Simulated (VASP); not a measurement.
# LiMg (P-6m2) in VASP: further runs

LiMg is run at these levels: r2SCAN; tasks: single point, relaxation of cell and atoms.

All numbers are computed with VASP 6.6.1; they aren't measurements. Logs are shortened: lines on timing, memory, paths and dates and some standing lists are left out, and cuts for length are marked.

## (1) The cell of the first run

It takes space group P-6m2 (No. 187, hexagonal). The conventional cell has a = 3.110 Å, b = 3.110 Å, c = 5.096 Å, α = 90.00°, β = 90.00°, γ = 120.00°. Li (site symmetry -6m2) has 6 Li at 3.11 Å and 6 Mg at 3.12 Å within 4.1 Å. Mg (site symmetry -6m2) has 6 Mg at 3.11 Å and 6 Li at 3.12 Å within 4.1 Å.

## (2) Single point, r2SCAN

POSCAR

```
LiMg
1.0
    3.1099741057      0.0000000000      0.0000000000
   -1.5549870528      2.6933165806      0.0000000000
    0.0000000000      0.0000000000      5.0962317303
Li Mg
1 1
Direct
    0.0000000000      0.0000000000      0.0000000000
    0.6666666667      0.3333333333      0.5000000000
```

INCAR.step1

```
  PREC = Accurate
  ENCUT = 520
  ISMEAR = -1
  SIGMA = 0.1
  LREAL = False
  LASPH = True
  NELM = 100
  NBANDS = 10
  GGA = PE
  ALGO = Normal
  EDIFF = 1E-4
  LWAVE = True
  LCHARG = False
```

INCAR.step2

```
  PREC = Accurate
  ENCUT = 520
  EDIFF = 1E-7
  ISMEAR = -1
  SIGMA = 0.1
  LREAL = False
  LASPH = True
  NELM = 100
  ALGO = Normal
  ISIF = 2
  LWAVE = False
  LCHARG = False
  METAGGA = R2SCAN
  LMIXTAU = True
  NBANDS = 10
  ISTART = 1
```

KPOINTS

```
regular mesh
0
Gamma
  18 18 10
```

Potentials or basis: VASP PAW PBE potentials, release 64 (Li_sv, Mg).

Launch:

```bash
$ cat potpaw_PBE.64/Li_sv/POTCAR potpaw_PBE.64/Mg/POTCAR > POTCAR
$ cp INCAR.step1 INCAR
$ mpirun -np 1 vasp_std > vasp.out
$ cp INCAR.step2 INCAR
$ mpirun -np 1 vasp_std > vasp.out
```

OUTCAR:

```text
PREC = Accurate
   ENCUT = 520
   EDIFF = 1E-7
   ISMEAR = -1
   LREAL = False
   LASPH = True
   NELM = 100
   ISIF = 2
   METAGGA = R2SCAN
   ISTART = 1

 ion  position               nearest neighbor table
   1  0.000  0.000  0.000-   2 3.12   2 3.12   2 3.12   2 3.12   2 3.12   2 3.12
   2  0.667  0.333  0.500-   1 3.12   1 3.12   1 3.12   1 3.12   1 3.12   1 3.12

  LATTYP: Found a hexagonal cell.
 ALAT       =     3.1099741057
 C/A-ratio  =     1.6386733642

  Lattice vectors:

 A1 = (   3.1099741057,   0.0000000000,   0.0000000000)
 A2 = (  -1.5549870528,   2.6933165806,   0.0000000000)
 A3 = (   0.0000000000,   0.0000000000,   5.0962317303)

Analysis of symmetry for initial positions (statically):
=====================================================================
 Subroutine PRICEL returns:
 Original cell was already a primitive cell.

 Routine SETGRP: Setting up the symmetry group for a
 hexagonal supercell.

 Subroutine GETGRP returns: Found 12 space group operations
 (whereof 12 operations were pure point group operations)
 out of a pool of 24 trial point group operations.

The static configuration has the point symmetry D_3h.

Analysis of symmetry for dynamics (positions and initial velocities):
=====================================================================
 Subroutine PRICEL returns:
 Original cell was already a primitive cell.

 Routine SETGRP: Setting up the symmetry group for a
 hexagonal supercell.

 Subroutine GETGRP returns: Found 12 space group operations
 (whereof 12 operations were pure point group operations)
 out of a pool of 24 trial point group operations.

The dynamic configuration has the point symmetry D_3h.

 Subroutine INISYM returns: Found 12 space group operations
 (whereof 12 operations are pure point group operations),
 and found     1 'primitive' translations

----------------------------------------------------------------------------------------

                                     Primitive cell

  volume of cell :      42.6868

  direct lattice vectors                    reciprocal lattice vectors
     3.109974106  0.000000000  0.000000000     0.321546086  0.185644719  0.000000000
    -1.554987053  2.693316581  0.000000000     0.000000000  0.371289438  0.000000000
     0.000000000  0.000000000  5.096231730     0.000000000  0.000000000  0.196223416

  length of vectors
     3.109974106  3.109974106  5.096231730     0.371289438  0.371289438  0.196223416

  position of ions in fractional coordinates (direct lattice)
     0.000000000  0.000000000  0.000000000
     0.666666667  0.333333333  0.500000000

  ion indices of the primitive-cell ions
   primitive index   ion index
                 1           1
                 2           2

----------------------------------------------------------------------------------------

 KPOINTS: regular mesh

Automatic generation of k-mesh.
 Grid dimensions read from file:
 generate k-points for:   18   18   10

 Generating k-lattice:

  Cartesian coordinates                     Fractional coordinates (reciprocal lattice)
     0.017863671  0.010313596  0.000000000     0.055555556 -0.000000000  0.000000000
     0.000000000  0.020627191  0.000000000     0.000000000  0.055555556  0.000000000
     0.000000000  0.000000000  0.019622342     0.000000000  0.000000000  0.100000000

  Length of vectors
     0.020627191  0.020627191  0.019622342

  Shift w.r.t. Gamma in fractional coordinates (k-lattice)
     0.000000000  0.000000000  0.000000000

 Subroutine IBZKPT returns following result:
 ===========================================

 Found    222 irreducible k-points:

 Following reciprocal coordinates:
            Coordinates               Weight
  0.000000  0.000000  0.000000      1.000000
  0.055556  0.000000  0.000000      6.000000
  0.111111  0.000000  0.000000      6.000000
  0.166667 -0.000000  0.000000      6.000000
  0.222222 -0.000000  0.000000      6.000000
  0.277778 -0.000000  0.000000      6.000000
[... 16 lines left out ...]
  0.333333  0.111111  0.000000     12.000000
  0.388889  0.111111  0.000000     12.000000
 [... further k-points ...]
   k-points           NKPTS =    222   k-points in BZ     NKDIM =    222   number of bands    NBANDS=     10
   number of dos      NEDOS =    301   number of ions     NIONS =      2
   total plane-waves  NPLWV =  23040
   dimension x,y,z NGX =    24 NGY =   24 NGZ =   40
   dimension x,y,z NGXF=    48 NGYF=   48 NGZF=   80
   ions per type =               1   1
   NGX,Y,Z   is equivalent  to a cutoff of  12.83, 12.83, 13.05 a.u.
   NGXF,Y,Z  is equivalent  to a cutoff of  25.66, 25.66, 26.10 a.u.
 SYSTEM =  unknown system
   PREC   = accura    normal or accurate (medium, high low for compatibility)
   ISTART =      1    job   : 0-new  1-cont  2-samecut
   ICHARG =      0    charge: 1-file 2-atom 10-const
   ISPIN  =      1    spin polarized calculation?
   LNONCOLLINEAR =      F non collinear calculations
   LSORBIT =      F    spin-orbit coupling
   LASPH  =      T    aspherical Exc in radial PAW
   ENCUT  =  520.0 eV  38.22 Ry    6.18 a.u.   5.78  5.78  9.48*2*pi/ulx,y,z
   NELM   =    100;   NELMIN=  2; NELMDL=  0     # of ELM steps
   EDIFF  = 0.1E-06   stopping-criterion for ELM
   LREAL  =      F    real-space projection
   EDIFFG = 0.1E-05   stopping-criterion for IOM
   NSW    =      0    number of steps for IOM
   IBRION =     -1    ionic relax: 0-MD 1-quasi-New 2-CG
   NFREE  =      0    steps in history (QN), initial steepest desc. (CG)
   ISIF   =      2    stress and relaxation
   ISYM   =      2    0-nonsym 1-usesym 2-fastsym
   POTIM  = 0.5000    time-step for ionic-motion
   TEBEG  =    0.0;   TEEND  =   0.0 temperature during run
   PSTRESS=    0.0 pullay stress
   NELECT =       5.0000    total number of electrons
   NUPDOWN=      -1.0000    fix difference up-down
   EMIN   =  10.00;   EMAX   =-10.00  energy-range for DOS
   EFERMI =   0.00;   METHOD = LEGACY
   ISMEAR =    -1;   SIGMA  =   0.10  broadening in eV -4-tet -1-fermi 0-gaus
   EFERMI_NEDOS =   21; number of points for ismear=-14 and -15
   IALGO  =     38    algorithm
   IMIX   =      4    mixing-type and parameters
     AMIX     =   0.40;   BMIX     =  1.00
     AMIX_MAG =   1.60;   BMIX_MAG =  1.00
  volume/ion in A,a.u.               =      21.34       144.03
  Fermi-wavevector in a.u.,A,eV,Ry     =   0.801002  1.513675  8.729560  0.641605
  Thomas-Fermi vector in A             =   1.908406
   LORBIT       =      0    0 simple, 1 ext, 2 COOP (PROOUT), +10 PAW based schemes
   METAGGA = R2SCAN    functional components
   LHFCALC =     F    Hartree Fock is set to
   AEXX    =    0.0000 exact exchange contribution
   IVDW    =     0    specifies the selected vdW correction
   LEPSILON=     F    determine dielectric tensor
   LRPA    =     F    only Hartree local field effects (RPA)
 non-spin polarized calculation
  energy-cutoff  :      520.00
  volume of cell :       42.69
 maximum number of plane-waves:      1182
 NGX is ok and might be reduce to    24
   NGX = 11   NGY = 11   NGZ = 19

 number of electron       4.9999995 magnetization

 Free energy of the ion-electron system (eV)
  ---------------------------------------------------
  ext. energy  EPLUGINS =         0.00000000
  ---------------------------------------------------
  free energy    TOTEN  =        -6.59722883 eV

  energy without entropy =       -6.56806616  energy(sigma->0) =       -6.58264749

 E-fermi :   1.6655     XC(G=0):  -8.3550

 val. band max:        1.6404993889   @ k =   0.3889   0.2222   0.4000
 cond. band min:       1.6691745330   @ k =   0.2222   0.2222   0.3000
 fundamental gap:      0.0286751440
 Fermi energy:         1.6654746351

 k-point     1 :       0.0000    0.0000    0.0000
  band No.  band energies     occupation
      1     -46.3718      2.00000
      2      -4.4120      2.00000
      3       0.6664      1.99991
      4       2.8721      0.00001
      5      14.3252      0.00000
      6      14.3257      0.00000
      7      16.0514      0.00000
      8      16.0515      0.00000
      9      16.7482      0.00000
     10      17.6616      0.00000

 k-point     2 :       0.0556    0.0000    0.0000
  band No.  band energies     occupation
      1     -46.3714      2.00000
      2      -4.3474      2.00000
      3       0.7316      1.99982
      4       2.9143      0.00001
      5      13.3793      0.00000
      6      13.8783      0.00000
      7      15.5618      0.00000
      8      16.5576      0.00000
      9      17.3759      0.00000
     10      17.6294      0.00000

 k-point     3 :       0.1111    0.0000    0.0000
  band No.  band energies     occupation
      1     -46.3705      2.00000
      2      -4.1539      2.00000
      3       0.9270      1.99876
      4       3.0384      0.00000
      5      11.6872      0.00000
      6      13.1191      0.00000
      7      14.8676      0.00000
      8      16.7177      0.00000
      9      17.0014      0.00000
     10      17.2686      0.00000

 k-point     4 :       0.1667   -0.0000    0.0000
  band No.  band energies     occupation
      1     -46.3692      2.00000
      2      -3.8324      2.00000
      3       1.2527      1.96828
      4       3.2370      0.00000
      5       9.9460      0.00000
      6      12.3877      0.00000
      7      13.9672      0.00000
      8      15.2849      0.00000
      9      15.8685      0.00000
     10      17.1805      0.00000
[... 222 lines left out ...]
 k-point    22 :       0.2778    0.1111    0.0000
  band No.  band energies     occupation
      1     -46.3634      2.00000
      2      -1.9313      2.00000
      3       3.2013      0.00000
      4       3.7949      0.00000
      5       5.8996      0.00000
      6       8.4958      0.00000
      7      10.3109      0.00000
      8      11.9252      0.00000
      9      13.9253      0.00000
     10      14.3005      0.00000

 k-point    23 :       0.3333    0.1111    0.0000
  band No.  band energies     occupation
      1     -46.3621      2.00000
      2      -1.1257      2.00000
      3       3.0615      0.00000
      4       4.0377      0.00000
      5       5.7656      0.00000
      6       8.0169      0.00000
      7       8.8344      0.00000
      8      11.0625      0.00000
      9      13.5906      0.00000
     10      14.0027      0.00000

 k-point    24 :       0.3889    0.1111    0.0000
  band No.  band energies     occupation
      1     -46.3612      2.00000
      2      -0.2219      2.00000
      3       1.9930      0.07288
      4       4.9765      0.00000
      5       6.0856      0.00000
      6       7.5088      0.00000
      7       7.5830      0.00000
      8      10.4925      0.00000
      9      13.3908      0.00000
     10      13.8217      0.00000

 [... further k-points ...]

------------------------ aborting loop because EDIFF is reached ----------------------------------------

  FORCE on cell =-STRESS in cart. coord.  units (eV):
  Direction    XX          YY          ZZ          XY          YZ          ZX
  --------------------------------------------------------------------------------------
  -------------------------------------------------------------------------------------
  Total       -0.0294140     -0.0294140     -0.0474037     -0.0000000     -0.0000000      0.0000000
  in kB       -1.1040060     -1.1040060     -1.7792179     -0.0000000     -0.0000000      0.0000000
  external PRESSURE =      -1.3290767 kB  Pullay stress =       0.0000000 kB

 VOLUME and BASIS-vectors are now :
 -----------------------------------------------------------------------------
  energy-cutoff  :      520.00
  volume of cell :       42.69
      direct lattice vectors                 reciprocal lattice vectors
     3.109974106  0.000000000  0.000000000     0.321546086  0.185644719  0.000000000
    -1.554987053  2.693316581  0.000000000     0.000000000  0.371289438  0.000000000
     0.000000000  0.000000000  5.096231730     0.000000000  0.000000000  0.196223416

 POSITION                                       TOTAL-FORCE (eV/Angst)
 -----------------------------------------------------------------------------------
      0.00000      0.00000      0.00000        -0.000000      0.000000      0.000000
      1.55499      0.89777      2.54812         0.000000     -0.000000      0.000000
 -----------------------------------------------------------------------------------
    total drift:                                0.000001     -0.000000      0.000000

  FREE ENERGIE OF THE ION-ELECTRON SYSTEM (eV)
  ---------------------------------------------------
  free  energy   TOTEN  =        -6.5972288250 eV

  energy  without entropy=       -6.5680661606  energy(sigma->0) =       -6.58264749
```

Run time: 2.1 min. Hardware: 1 thread of Intel Xeon 6975P-C (Granite Rapids), shared host; peak memory 0.24 GiB.

Results:

* Free energy: -6.5972 eV
* Band gap on the k mesh: zero (an odd number of electrons rules out a gap without spin polarisation)

Caveat: the cutoff is under 1.25 times the usual one of these potentials, so pressure, stress and relaxed cells hold a basis-set (Pulay) error; the PAW data sets were made with another functional, which shifts forces and pressure a little.

(Part 1 of 2 ends here.)

The gap in the log of VASP goes by the Fermi energy; the results here count the filled bands.